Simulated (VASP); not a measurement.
# Shielding tensors and field gradients of RbMgF3, part 2 of 3

What are the shielding tensors of RbMgF3? The cell has space group Pm-3m, a computed entry that need not be the common form of this compound. The start is a computed cell from the Materials Project.

VASP 6.6.1, plane waves and PAW; the level of theory is named at each step.

So far. Step 2 (Ground state): The cell has a gap of 7.07 eV on this mesh and a pressure of -4.4 GPa, which holds the misfit of the given cell and coordinates with this functional, and any error of cutoff, mesh and data sets. Spin-orbit coupling is left out, which can shift or reorder these edges.

## 3. Shielding tensors

This step: chemical shifts by linear response (GIPAW), LDA; plane waves and PAW (Rb_sv, Mg, F) (VASP 6.6.1).

LCHIMAG computes the induced currents by linear response. It needs tightly converged orbitals and a cutoff well above the default; LEFG adds the field gradients at no cost.

INCAR

```
SYSTEM = RbMgF3
PREC = Accurate
ENCUT = 560
EDIFF = 1E-09
NELM = 100
ISMEAR = 0
SIGMA = 0.01
LREAL = .FALSE.
ALGO = Normal
GGA = CA
NBANDS = 22
LWAVE = .FALSE.
LCHARG = .FALSE.
KPAR = 2
LCHIMAG = .TRUE.
LEFG = .TRUE.
DQ = 0.001
ICHIBARE = 1
LNMR_SYM_RED = .TRUE.
```

POSCAR

```
RbMgF3
1.0
    4.0569340000      0.0000000000      0.0000000000
    0.0000000000      4.0569340000      0.0000000000
    0.0000000000      0.0000000000      4.0569340000
Rb Mg F
1 1 3
Direct
    0.0000000000      0.0000000000      0.0000000000
    0.5000000000      0.5000000000      0.5000000000
    0.5000000000      0.5000000000      0.0000000000
    0.5000000000      0.0000000000      0.5000000000
    0.0000000000      0.5000000000      0.5000000000
```

KPOINTS

```
Automatic mesh
0
Gamma
6 6 6
0 0 0
```

The projector-augmented-wave data sets are Rb_sv, Mg and F (LDA family, release 64).

Started as:

```
$ mpirun -np 2 vasp_std
```

What it wrote:

```text
[banner, memory and clock lines left out]
running    2 mpi-ranks, on    1 nodes
 distrk:  each k-point on    1 cores,    2 groups
 distr:  one band on    1 cores,    1 groups

 POSCAR found type information on POSCAR RbMgF
 POSCAR found :  3 types and       5 ions
 LDA part: xc-table for (Slater(with rela. corr.)+CA(PZ))
 , standard interpolation
 POSCAR, INCAR and KPOINTS ok, starting setup
 FFT: planning ... GRIDC
 FFT: planning ... GRID_SOFT
 FFT: planning ... GRID
 WAVECAR not read
 entering main loop
       N       E                     dE             d eps       ncg     rms          rms(c)
DAV:   1     0.196127642214E+03    0.19613E+03   -0.18331E+04   880   0.149E+03
DAV:   2    -0.195253868822E+02   -0.21565E+03   -0.20790E+03  1178   0.310E+02
DAV:   3    -0.288120579795E+02   -0.92867E+01   -0.92537E+01  1110   0.637E+01
DAV:   4    -0.290110283805E+02   -0.19897E+00   -0.19888E+00  1234   0.855E+00
DAV:   5    -0.290153734504E+02   -0.43451E-02   -0.43450E-02  1144   0.785E-01    0.886E+00
DAV:   6    -0.268965868210E+02    0.21188E+01   -0.73726E+00  1002   0.239E+01    0.480E+00
DAV:   7    -0.268659178286E+02    0.30669E-01   -0.49123E-01  1108   0.434E+00    0.239E+00
DAV:   8    -0.268296422906E+02    0.36276E-01   -0.64654E-02  1006   0.233E+00    0.586E-01
DAV:   9    -0.268253053763E+02    0.43369E-02   -0.98572E-03  1084   0.748E-01    0.132E-01
DAV:  10    -0.268254348368E+02   -0.12946E-03   -0.88447E-04  1114   0.191E-01    0.346E-02
DAV:  11    -0.268254238237E+02    0.11013E-04   -0.43008E-05  1086   0.495E-02    0.190E-02
DAV:  12    -0.268254239675E+02   -0.14384E-06   -0.29649E-06  1182   0.127E-02    0.299E-03
DAV:  13    -0.268254238983E+02    0.69211E-07   -0.29947E-07  1136   0.382E-03    0.196E-04
DAV:  14    -0.268254238999E+02   -0.15839E-08   -0.18489E-08  1074   0.980E-04    0.534E-04
DAV:  15    -0.268254238996E+02    0.28194E-09   -0.42385E-09  1014   0.490E-04
ion   1
     0.0000000    -0.0000000     0.0000000     0.0000000    -0.0000000    -0.0000000
     0.0000512    -0.0000000     0.0000000     0.0000000    -0.0000000    -0.0000000
     0.0000705    -0.0000000     0.0000000     0.0000000    -0.0000000    -0.0000000
     0.0000971    -0.0000000     0.0000000     0.0000000    -0.0000000    -0.0000000
     0.0001337    -0.0000000     0.0000000     0.0000000    -0.0000000    -0.0000000

     0.0000000    -0.0000000     0.0000000     0.0000000    -0.0000000    -0.0000000
     0.0000512    -0.0000000     0.0000000     0.0000000    -0.0000000    -0.0000000
     0.0000705    -0.0000000     0.0000000     0.0000000    -0.0000000    -0.0000000
     0.0000971    -0.0000000     0.0000000     0.0000000    -0.0000000    -0.0000000
     0.0001337    -0.0000000     0.0000000     0.0000000    -0.0000000    -0.0000000

ion   2
     0.0000000    -0.0000000    -0.0000000     0.0000000     0.0000000    -0.0000000
     0.0000337    -0.0000000    -0.0000000     0.0000000     0.0000000    -0.0000000
     0.0000464    -0.0000000    -0.0000000     0.0000000     0.0000000    -0.0000000
     0.0000638    -0.0000000    -0.0000000     0.0000000     0.0000000    -0.0000000
     0.0000879    -0.0000000    -0.0000000     0.0000000     0.0000000    -0.0000000

     0.0000000     0.0000000    -0.0000000     0.0000000     0.0000000    -0.0000000
     0.0000337     0.0000000    -0.0000000     0.0000000     0.0000000    -0.0000000
     0.0000464     0.0000000    -0.0000000     0.0000000     0.0000000    -0.0000000
     0.0000638     0.0000000    -0.0000000     0.0000000     0.0000000    -0.0000000
     0.0000879     0.0000000    -0.0000000     0.0000000     0.0000000    -0.0000000

ion   3
     0.0000000     0.0000000     0.0000000    -9.3530265     0.0000000    -0.0000000
     0.0000310     0.0000000     0.0000000    -9.3530264     0.0000000    -0.0000000
     0.0000427     0.0000000     0.0000000    -9.3530263     0.0000000    -0.0000000
     0.0000588     0.0000000     0.0000000    -9.3530262     0.0000000    -0.0000000
     0.0000810     0.0000000     0.0000000    -9.3530259     0.0000000    -0.0000000

     0.0000000     0.0000000     0.0000000   -42.0503385     0.0000000    -0.0000000
     0.0000310     0.0000000     0.0000000   -42.0503218     0.0000000    -0.0000000
     0.0000427     0.0000000     0.0000000   -42.0503108     0.0000000    -0.0000000
     0.0000588     0.0000000     0.0000000   -42.0502921     0.0000000    -0.0000000
     0.0000810     0.0000000     0.0000000   -42.0502608     0.0000000    -0.0000000

ion   4
     0.0000000     0.0000000    -0.0000000     4.6765133    -0.0000000     8.0999586
     0.0000310     0.0000000    -0.0000000     4.6765132    -0.0000000     8.0999585
     0.0000427     0.0000000    -0.0000000     4.6765132    -0.0000000     8.0999584
     0.0000588     0.0000000    -0.0000000     4.6765131    -0.0000000     8.0999583
     0.0000810     0.0000000    -0.0000000     4.6765129    -0.0000000     8.0999580

     0.0000000     0.0000000    -0.0000000    21.0251692    -0.0000000    36.4166614
     0.0000310     0.0000000    -0.0000000    21.0251609    -0.0000000    36.4166469
     0.0000427     0.0000000    -0.0000000    21.0251554    -0.0000000    36.4166374
     0.0000588     0.0000000    -0.0000000    21.0251461    -0.0000000    36.4166212
     0.0000810     0.0000000    -0.0000000    21.0251304    -0.0000000    36.4165941

ion   5
     0.0000000    -0.0000000     0.0000000     4.6765133    -0.0000000    -8.0999586
     0.0000310    -0.0000000     0.0000000     4.6765132    -0.0000000    -8.0999585
     0.0000427    -0.0000000     0.0000000     4.6765132    -0.0000000    -8.0999584
     0.0000588    -0.0000000     0.0000000     4.6765131    -0.0000000    -8.0999583
     0.0000810    -0.0000000     0.0000000     4.6765129    -0.0000000    -8.0999580

     0.0000000    -0.0000000     0.0000000    21.0251692    -0.0000000   -36.4166614
     0.0000310    -0.0000000     0.0000000    21.0251609    -0.0000000   -36.4166469
     0.0000427    -0.0000000     0.0000000    21.0251554    -0.0000000   -36.4166374
     0.0000588    -0.0000000     0.0000000    21.0251461    -0.0000000   -36.4166212
     0.0000810    -0.0000000     0.0000000    21.0251304    -0.0000000   -36.4165941

   1 F= -.26825424E+02 E0= -.26825424E+02  d E =-.181963E-18
DAV:   1    -0.277522445648E+03   -0.27752E+03    0.00000E+00     0   0.000E+00
DAV:   2    -0.277522445648E+03    0.00000E+00    0.00000E+00     0   0.000E+00
BDIR= 1  IDIR= 2  IQ= -1
DAV:   1    -0.555036323922E+03   -0.55504E+03   -0.27366E-02   964   0.112E+00
DAV:   2    -0.555036528236E+03   -0.20431E-03   -0.20431E-03  1098   0.259E-01
DAV:   3    -0.555036532563E+03   -0.43263E-05   -0.43264E-05  1206   0.256E-02
[...]
RLQ:   1    -0.162736171352E+01   -0.16274E+01   -0.21793E+00  1236   0.618E+00
RLQ:   2    -0.167067378573E+01   -0.43312E-01   -0.93476E-02  1561   0.914E-01
RLQ:   3    -0.167257311831E+01   -0.18993E-02   -0.47502E-03  1602   0.156E-01
RLQ:   4    -0.167266796161E+01   -0.94843E-04   -0.15032E-04  1545   0.264E-02
RLQ:   5    -0.167267105543E+01   -0.30938E-05   -0.45643E-06  1371   0.462E-03
RLQ:   6    -0.167267114621E+01   -0.90783E-07   -0.28625E-07  1105   0.893E-04
RLQ:   7    -0.167267114985E+01   -0.36346E-08   -0.54607E-09   905   0.173E-04
RLQ:   8    -0.167267114997E+01   -0.12513E-09   -0.23723E-10   658   0.641E-05
BDIR= 3  IDIR= 1  IQ= -1
DAV:   1    -0.555030776724E+03   -0.55503E+03   -0.28651E-02  1006   0.112E+00
DAV:   2    -0.555030993625E+03   -0.21690E-03   -0.21690E-03  1158   0.251E-01
DAV:   3    -0.555030997087E+03   -0.34617E-05   -0.34615E-05  1132   0.220E-02
DAV:   4    -0.555030997163E+03   -0.75941E-07   -0.75923E-07  1244   0.260E-03
DAV:   5    -0.555030997163E+03   -0.28342E-09   -0.35889E-09   932   0.221E-04
       N       E                     dE             d eps       ncg     rms
RMM:   1    -0.103600583991E+03   -0.10360E+03   -0.10979E+02  1434   0.592E+01
RMM:   2    -0.105783173834E+03   -0.21826E+01   -0.78878E+00  1650   0.818E+00
RMM:   3    -0.105903543071E+03   -0.12037E+00   -0.24896E-01  1679   0.132E+00
RMM:   4    -0.105908444321E+03   -0.49012E-02   -0.11429E-02  1704   0.248E-01
RMM:   5    -0.105908632729E+03   -0.18841E-03   -0.39472E-04  1737   0.470E-02
RMM:   6    -0.105908638576E+03   -0.58462E-05   -0.16033E-05  1623   0.880E-03
RMM:   7    -0.105908638906E+03   -0.33058E-06   -0.82884E-07  1466   0.183E-03
RMM:   8    -0.105908638918E+03   -0.11912E-07   -0.23076E-08  1180   0.342E-04
RMM:   9    -0.105908638918E+03   -0.44014E-09   -0.92113E-10   895   0.908E-05
BDIR= 3  IDIR= 1  IQ=  0
DAV:   1    -0.555044833598E+03   -0.55504E+03   -0.94011E-11   590   0.826E-05
DAV:   2    -0.555044833598E+03   -0.76966E-10   -0.77708E-12   530   0.202E-05
       N       E                     dE             d eps       ncg     rms
RMM:   1    -0.103589953499E+03   -0.10359E+03   -0.10978E+02  1434   0.592E+01
RMM:   2    -0.105768818206E+03   -0.21789E+01   -0.78642E+00  1647   0.818E+00
RMM:   3    -0.105888716153E+03   -0.11990E+00   -0.24640E-01  1671   0.131E+00
RMM:   4    -0.105893730790E+03   -0.50146E-02   -0.11952E-02  1681   0.251E-01
RMM:   5    -0.105893925665E+03   -0.19487E-03   -0.38529E-04  1694   0.465E-02
RMM:   6    -0.105893931424E+03   -0.57586E-05   -0.15728E-05  1558   0.866E-03
RMM:   7    -0.105893931731E+03   -0.30701E-06   -0.73171E-07  1403   0.172E-03
RMM:   8    -0.105893931740E+03   -0.93452E-08   -0.16123E-08  1112   0.313E-04
RMM:   9    -0.105893931741E+03   -0.37201E-09   -0.91028E-10   851   0.917E-05
BDIR= 3  IDIR= 1  IQ=  1
DAV:   1    -0.555058209973E+03   -0.55506E+03   -0.28653E-02  1006   0.112E+00
DAV:   2    -0.555058427556E+03   -0.21758E-03   -0.21758E-03  1152   0.251E-01
DAV:   3    -0.555058431053E+03   -0.34977E-05   -0.34977E-05  1138   0.221E-02
DAV:   4    -0.555058431129E+03   -0.75606E-07   -0.75637E-07  1238   0.261E-03
DAV:   5    -0.555058431129E+03   -0.29945E-09   -0.35581E-09   938   0.221E-04
       N       E                     dE             d eps       ncg     rms
RMM:   1    -0.103578669544E+03   -0.10358E+03   -0.10976E+02  1435   0.592E+01
RMM:   2    -0.105753757995E+03   -0.21751E+01   -0.78405E+00  1650   0.817E+00
RMM:   3    -0.105873350230E+03   -0.11959E+00   -0.24547E-01  1678   0.131E+00
RMM:   4    -0.105878328009E+03   -0.49778E-02   -0.11844E-02  1704   0.250E-01
RMM:   5    -0.105878520609E+03   -0.19260E-03   -0.38248E-04  1737   0.463E-02
RMM:   6    -0.105878526388E+03   -0.57788E-05   -0.15838E-05  1626   0.875E-03
RMM:   7    -0.105878526712E+03   -0.32481E-06   -0.79795E-07  1461   0.181E-03
RMM:   8    -0.105878526724E+03   -0.11824E-07   -0.22711E-08  1172   0.338E-04
RMM:   9    -0.105878526725E+03   -0.43600E-09   -0.91425E-10   892   0.899E-05
BDIR= 3  IDIR= 2  IQ= -1
DAV:   1    -0.555036323922E+03   -0.55504E+03   -0.27366E-02   964   0.112E+00
DAV:   2    -0.555036528236E+03   -0.20431E-03   -0.20431E-03  1098   0.259E-01
DAV:   3    -0.555036532563E+03   -0.43263E-05   -0.43264E-05  1206   0.256E-02
DAV:   4    -0.555036532639E+03   -0.76253E-07   -0.76237E-07  1186   0.284E-03
DAV:   5    -0.555036532639E+03   -0.30195E-09   -0.35407E-09   912   0.220E-04
       N       E                     dE             d eps       ncg     rms
RMM:   1    -0.994350185463E+02   -0.99435E+02   -0.98216E+01  1430   0.583E+01
RMM:   2    -0.101124133717E+03   -0.16891E+01   -0.62135E+00  1661   0.724E+00
RMM:   3    -0.101220618012E+03   -0.96484E-01   -0.19391E-01  1688   0.115E+00
RMM:   4    -0.101224199043E+03   -0.35810E-02   -0.72291E-03  1707   0.201E-01
RMM:   5    -0.101224339677E+03   -0.14063E-03   -0.31446E-04  1744   0.398E-02
RMM:   6    -0.101224344451E+03   -0.47744E-05   -0.11564E-05  1639   0.732E-03
RMM:   7    -0.101224344698E+03   -0.24692E-06   -0.56137E-07  1436   0.152E-03
RMM:   8    -0.101224344706E+03   -0.82823E-08   -0.16955E-08  1146   0.293E-04
RMM:   9    -0.101224344707E+03   -0.35946E-09   -0.72537E-10   901   0.902E-05
BDIR= 3  IDIR= 2  IQ=  0
DAV:   1    -0.555044833598E+03   -0.55504E+03   -0.93492E-11   590   0.826E-05
DAV:   2    -0.555044833598E+03    0.12051E-10   -0.46295E-12   530   0.202E-05
       N       E                     dE             d eps       ncg     rms
RMM:   1    -0.994496730423E+02   -0.99450E+02   -0.98330E+01  1431   0.583E+01
RMM:   2    -0.101142356719E+03   -0.16927E+01   -0.62181E+00  1661   0.725E+00
RMM:   3    -0.101238898829E+03   -0.96542E-01   -0.19375E-01  1677   0.115E+00
RMM:   4    -0.101242471529E+03   -0.35727E-02   -0.71970E-03  1678   0.201E-01
RMM:   5    -0.101242611366E+03   -0.13984E-03   -0.31276E-04  1684   0.398E-02
RMM:   6    -0.101242616115E+03   -0.47486E-05   -0.11478E-05  1566   0.725E-03
RMM:   7    -0.101242616358E+03   -0.24341E-06   -0.54995E-07  1367   0.150E-03
RMM:   8    -0.101242616366E+03   -0.80342E-08   -0.16459E-08  1068   0.289E-04
RMM:   9    -0.101242616366E+03   -0.35402E-09   -0.71492E-10   826   0.888E-05
BDIR= 3  IDIR= 2  IQ=  1
DAV:   1    -0.555053055262E+03   -0.55505E+03   -0.27369E-02   964   0.112E+00
DAV:   2    -0.555053260458E+03   -0.20520E-03   -0.20520E-03  1106   0.259E-01
DAV:   3    -0.555053264743E+03   -0.42855E-05   -0.42854E-05  1206   0.250E-02
DAV:   4    -0.555053264816E+03   -0.72719E-07   -0.72723E-07  1192   0.275E-03
DAV:   5    -0.555053264816E+03   -0.17667E-09   -0.34193E-09   904   0.215E-04
       N       E                     dE             d eps       ncg     rms
RMM:   1    -0.994635255216E+02   -0.99464E+02   -0.98444E+01  1431   0.583E+01
RMM:   2    -0.101159652800E+03   -0.16961E+01   -0.62221E+00  1660   0.725E+00
RMM:   3    -0.101256245381E+03   -0.96593E-01   -0.19358E-01  1688   0.115E+00
RMM:   4    -0.101259809277E+03   -0.35639E-02   -0.71675E-03  1711   0.201E-01
RMM:   5    -0.101259948268E+03   -0.13899E-03   -0.31082E-04  1740   0.397E-02
RMM:   6    -0.101259953015E+03   -0.47471E-05   -0.11543E-05  1649   0.734E-03
RMM:   7    -0.101259953260E+03   -0.24526E-06   -0.55541E-07  1436   0.152E-03
RMM:   8    -0.101259953268E+03   -0.81525E-08   -0.16750E-08  1149   0.293E-04
RMM:   9    -0.101259953269E+03   -0.35475E-09   -0.71543E-10   901   0.897E-05
       N       E                     dE             d eps       ncg     rms
RLQ:   1    -0.166600404931E+01   -0.16660E+01   -0.25135E+00  1210   0.594E+00
RLQ:   2    -0.171367571015E+01   -0.47672E-01   -0.10904E-01  1557   0.856E-01
RLQ:   3    -0.171605953078E+01   -0.23838E-02   -0.66222E-03  1582   0.150E-01
RLQ:   4    -0.171617260859E+01   -0.11308E-03   -0.17457E-04  1527   0.279E-02
RLQ:   5    -0.171617636147E+01   -0.37529E-05   -0.73042E-06  1293   0.490E-03
RLQ:   6    -0.171617648319E+01   -0.12171E-06   -0.26869E-07  1071   0.898E-04
RLQ:   7    -0.171617648686E+01   -0.36704E-08   -0.66084E-09   886   0.176E-04
RLQ:   8    -0.171617648700E+01   -0.13832E-09   -0.24255E-10   668   0.654E-05
```

It took 10 min on 2 MPI ranks of AMD EPYC 7R43, shared host; peak memory 0.52 GiB; 20 min of CPU time.

(Continued in part 3 of 3.)

[Lines on the potential files, build, host, timing and source positions are cut from VASP's logs without a mark.]

[Logs are printed without paths, hosts, clocks, repeated set-up lines and the standing remarks that a program may print on its own settings, such as how far it seeks lower states.]

[Hosts, paths, dates, database ids (printed as entryN), source tags and the programs' standing remarks are cut or masked in the printed files.]
